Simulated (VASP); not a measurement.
# Zr3Cd (P1) in VASP: notebook

The runs below take Zr3Cd through single point, with PBEsol.

All numbers are computed with VASP 6.6.1; they aren't measurements. Logs are shortened: lines on timing, memory, paths and dates and some standing lists are left out, and cuts for length are marked.

## (1) The structure

The typed cell holds 4 atoms: a = 4.502 Å, b = 4.438 Å, c = 4.487 Å, α = 91.33°, β = 89.69°, γ = 90.07°.

The cell comes from a database or a generator and needn't be the stable form of this composition.

## (2) Single point, PBEsol

The input, INCAR:

```
PREC = Accurate ; ENCUT = 520
EDIFF = 1E-6 ; ISMEAR = 1
SIGMA = 0.1 ; LREAL = F
LASPH = T ; NELM = 100
ALGO = Normal ; ISIF = 2
LWAVE = F ; LCHARG = F
GGA = PS ; NBANDS = 32
```

The input, KPOINTS:

```
regular mesh
0
Gamma
  4 4 4
```

The input, POSCAR:

```
Zr3Cd
1.0
    4.5021400000     -0.0027900000      0.0120500000
   -0.0027900000      4.4380200000     -0.0518300000
    0.0120500000     -0.0518300000      4.4870500000
Zr Cd
3 1
Direct
    0.9765426538      0.4969371238      0.4870520547
    0.4833000000      0.0289400000      0.5079300000
    0.5107000000      0.5003400000      0.9726200000
    0.0152100000      0.9907500000      0.9792000000
```

Potentials or basis: VASP PAW PBE potentials, release 64 (Zr_sv, Cd).

Run with:

```console
cat potpaw_PBE.64/Zr_sv/POTCAR potpaw_PBE.64/Cd/POTCAR > POTCAR
mpirun -np 1 vasp_std > vasp.out
```

OUTCAR:

```text
PREC = Accurate
   ENCUT = 520
   EDIFF = 1E-6
   ISMEAR = 1
   LREAL = F
   LASPH = T
   NELM = 100
   ISIF = 2
   GGA = PS

 ion  position               nearest neighbor table
   1  0.977  0.497  0.487-   3 3.02   2 3.04   4 3.08   2 3.09   3 3.13   4 3.17   4 3.19   4 3.20
                             2 3.24   3 3.25   2 3.28   3 3.32
   2  0.483  0.029  0.508-   3 2.92   4 2.98   1 3.04   1 3.09   3 3.18   4 3.18   4 3.21   3 3.22
                             1 3.24   1 3.28   3 3.32   4 3.36
   3  0.511  0.500  0.973-   2 2.92   1 3.02   4 3.12   1 3.13   4 3.14   4 3.18   2 3.18   4 3.21
                             2 3.22   1 3.25   2 3.32   1 3.32
   4  0.015  0.991  0.979-   2 2.98   1 3.08   3 3.12   3 3.14   1 3.17   3 3.18   2 3.18   1 3.19
                             1 3.20   3 3.21   2 3.21   2 3.36

  LATTYP: Found a triclinic cell.
 ALAT       =     4.4873655137
 B/A-ratio  =     0.9890710941
 C/A-ratio  =     1.0032962496
 COS(alpha) =     0.0012795296
 COS(beta)  =     0.0053687715
 COS(gamma) =     0.0232281168

  Lattice vectors:

 A1 = (   0.0120500000,  -0.0518300000,   4.4870500000)
 A2 = (   0.0027900000,  -4.4380200000,   0.0518300000)
 A3 = (   4.5021400000,  -0.0027900000,   0.0120500000)

Analysis of symmetry for initial positions (statically):
=====================================================================
 Subroutine PRICEL returns:
 Original cell was already a primitive cell.

 Routine SETGRP: Setting up the symmetry group for a
 triclinic supercell.

 Subroutine GETGRP returns: Found  1 space group operations
 (whereof  1 operations were pure point group operations)
 out of a pool of  2 trial point group operations.

The static configuration has the point symmetry C_1 .

Analysis of symmetry for dynamics (positions and initial velocities):
=====================================================================
 Subroutine PRICEL returns:
 Original cell was already a primitive cell.

 Routine SETGRP: Setting up the symmetry group for a
 triclinic supercell.

 Subroutine GETGRP returns: Found  1 space group operations
 (whereof  1 operations were pure point group operations)
 out of a pool of  2 trial point group operations.

The dynamic configuration has the point symmetry C_1 .

 Subroutine INISYM returns: Found  1 space group operations
 (whereof  1 operations are pure point group operations),
 and found     1 'primitive' translations

[... 93 lines left out ...]
   LNONCOLLINEAR =      F non collinear calculations
   LSORBIT =      F    spin-orbit coupling
   LASPH  =      T    aspherical Exc in radial PAW
   ENCUT  =  520.0 eV  38.22 Ry    6.18 a.u.   8.37  8.25  8.34*2*pi/ulx,y,z
   NELM   =    100;   NELMIN=  2; NELMDL= -5     # of ELM steps
   EDIFF  = 0.1E-05   stopping-criterion for ELM
   LREAL  =      F    real-space projection
   EDIFFG = 0.1E-04   stopping-criterion for IOM
   NSW    =      0    number of steps for IOM
   IBRION =     -1    ionic relax: 0-MD 1-quasi-New 2-CG
   NFREE  =      0    steps in history (QN), initial steepest desc. (CG)
   ISIF   =      2    stress and relaxation
   ISYM   =      2    0-nonsym 1-usesym 2-fastsym
   POTIM  = 0.5000    time-step for ionic-motion
   TEBEG  =    0.0;   TEEND  =   0.0 temperature during run
   PSTRESS=    0.0 pullay stress
   NELECT =      48.0000    total number of electrons
   NUPDOWN=      -1.0000    fix difference up-down
   EMIN   =  10.00;   EMAX   =-10.00  energy-range for DOS
   EFERMI =   0.00;   METHOD = LEGACY
   ISMEAR =     1;   SIGMA  =   0.10  broadening in eV -4-tet -1-fermi 0-gaus
   EFERMI_NEDOS =   21; number of points for ismear=-14 and -15
   IALGO  =     38    algorithm
   IMIX   =      4    mixing-type and parameters
     AMIX     =   0.40;   BMIX     =  1.00
     AMIX_MAG =   1.60;   BMIX_MAG =  1.00
  volume/ion in A,a.u.               =      22.41       151.23
  Fermi-wavevector in a.u.,A,eV,Ry     =   1.329391  2.512185 24.045319  1.767281
  Thomas-Fermi vector in A             =   2.458557
   LORBIT       =      0    0 simple, 1 ext, 2 COOP (PROOUT), +10 PAW based schemes
   GGA     = PS    functional components
   LHFCALC =     F    Hartree Fock is set to
   AEXX    =    0.0000 exact exchange contribution
   IVDW    =     0    specifies the selected vdW correction
   LEPSILON=     F    determine dielectric tensor
   LRPA    =     F    only Hartree local field effects (RPA)
 non-spin polarized calculation
 Methfessel and Paxton  Order N= 1 SIGMA  =   0.10
  energy-cutoff  :      520.00
  volume of cell :       89.64
 maximum number of plane-waves:      2445
 NGX is ok and might be reduce to    36
   NGX = 17   NGY = 17   NGZ = 17

 number of electron      47.9999997 magnetization

 Free energy of the ion-electron system (eV)
  ---------------------------------------------------
  ext. energy  EPLUGINS =         0.00000000
  ---------------------------------------------------
  free energy    TOTEN  =       -28.54057306 eV

  energy without entropy =      -28.53729097  energy(sigma->0) =      -28.53947903

 E-fermi :   7.3230     XC(G=0): -11.2989

 val. band max:        7.3194993544   @ k =   0.0000   0.5000   0.2500
 cond. band min:       7.3285790603   @ k =  -0.2500   0.5000   0.2500
 fundamental gap:      0.0090797059
 Fermi energy:         7.3230007511

 k-point     1 :       0.0000    0.0000    0.0000
  band No.  band energies     occupation
      1     -41.2488      2.00000
      2     -41.0770      2.00000
      3     -41.0605      2.00000
      4     -19.6655      2.00000
      5     -19.6017      2.00000
      6     -19.5596      2.00000
[... 829 lines left out ...]
     31      10.5813      0.00000
     32      10.8337      0.00000

 [... further k-points ...]
[... 5 lines left out ...]
  --------------------------------------------------------------------------------------
  -------------------------------------------------------------------------------------
  Total       -2.1715473     -1.9851052     -1.8725489      0.1901876      0.7958524     -0.5678372
  in kB      -38.8125853    -35.4802612    -33.4685168      3.3992688     14.2244616    -10.1490897
  external PRESSURE =     -35.9204544 kB  Pullay stress =       0.0000000 kB

 VOLUME and BASIS-vectors are now :
 -----------------------------------------------------------------------------
  energy-cutoff  :      520.00
  volume of cell :       89.64
      direct lattice vectors                 reciprocal lattice vectors
     4.502140000 -0.002790000  0.012050000     0.222118268  0.000132688 -0.000594967
    -0.002790000  4.438020000 -0.051830000     0.000132688  0.225356188  0.002602737
     0.012050000 -0.051830000  4.487050000    -0.000594967  0.002602737  0.222895236

 POSITION                                       TOTAL-FORCE (eV/Angst)
 -----------------------------------------------------------------------------------
      4.40101      2.17745      2.17144         0.553727      0.309470     -0.125529
      2.18192      0.10076      2.28343         0.396979     -0.842169     -0.848848
      2.30957      2.16868      4.34442        -0.471394      0.266567      0.643755
      0.07751      4.34617      4.34255        -0.479312      0.266132      0.330622
 -----------------------------------------------------------------------------------
    total drift:                                0.000189     -0.000345     -0.000055

  FREE ENERGIE OF THE ION-ELECTRON SYSTEM (eV)
  ---------------------------------------------------
  free  energy   TOTEN  =       -28.5405730649 eV

  energy  without entropy=      -28.5372909734  energy(sigma->0) =      -28.53947903
```

stdout:

```text
POSCAR found type information on POSCAR ZrCd
 POSCAR found :  2 types and       4 ions
 scaLAPACK will be used
 -----------------------------------------------------------------------------
|                                                                             |
|                                                                             |
|     You enforced a specific xc type in the INCAR file but a different       |
|     I HOPE YOU KNOW WHAT YOU ARE DOING!                                     |
|                                                                             |
 -----------------------------------------------------------------------------

 LDA part: xc-table for (Slater+PW92), standard interpolation
 POSCAR, INCAR and KPOINTS ok, starting setup
 FFT: planning ... GRIDC
 FFT: planning ... GRID_SOFT
 FFT: planning ... GRID
 WAVECAR not read
 entering main loop
```

It took 98 s on 1 thread of Intel Xeon 6975P-C, shared host; peak memory 0.26 GiB.

Results:

* Free energy: -28.5406 eV
* Pressure: -3.6 GPa
* Largest force: 1.260 eV/Å
* Band gap on the k mesh: none (metal or under the smearing width)

Forces on the atoms (eV/Å):
```
Zr   0.554  0.309 -0.126
Zr   0.397 -0.842 -0.849
Zr  -0.471  0.267  0.644
Cd  -0.479  0.266  0.331
```

Stress tensor (GPa, compression positive):
```
-3.88  0.34 -1.01
 0.34 -3.55  1.42
-1.01  1.42 -3.35
```

Levels at points of the mesh, in eV from the Fermi level:
```csv
k point,band 22,band 23,band 24,band 25,band 26,band 27
"(0.00, 0.00, 0.00)",-1.12,-1.10,-1.03,1.78,1.87,2.01
"(0.50, 0.00, 0.00)",-0.87,-0.81,0.29,0.74,0.84,1.18
"(0.00, 0.50, 0.00)",-0.91,-0.89,0.36,0.75,0.88,1.15
"(0.50, 0.50, 0.00)",-1.01,-0.34,-0.27,-0.18,1.01,1.11
"(0.00, 0.00, 0.50)",-0.90,-0.84,0.32,0.79,0.85,1.20
"(0.50, 0.00, 0.50)",-1.05,-0.37,-0.27,-0.18,1.06,1.19
"(0.00, 0.50, 0.50)",-1.00,-0.35,-0.30,-0.16,1.04,1.08
"(0.50, 0.50, 0.50)",-0.06,-0.01,0.05,0.69,0.91,1.00
```

Caveat: the PAW data sets were made with another functional, which shifts forces and pressure a little.

(Continued in part 2 of 2.)
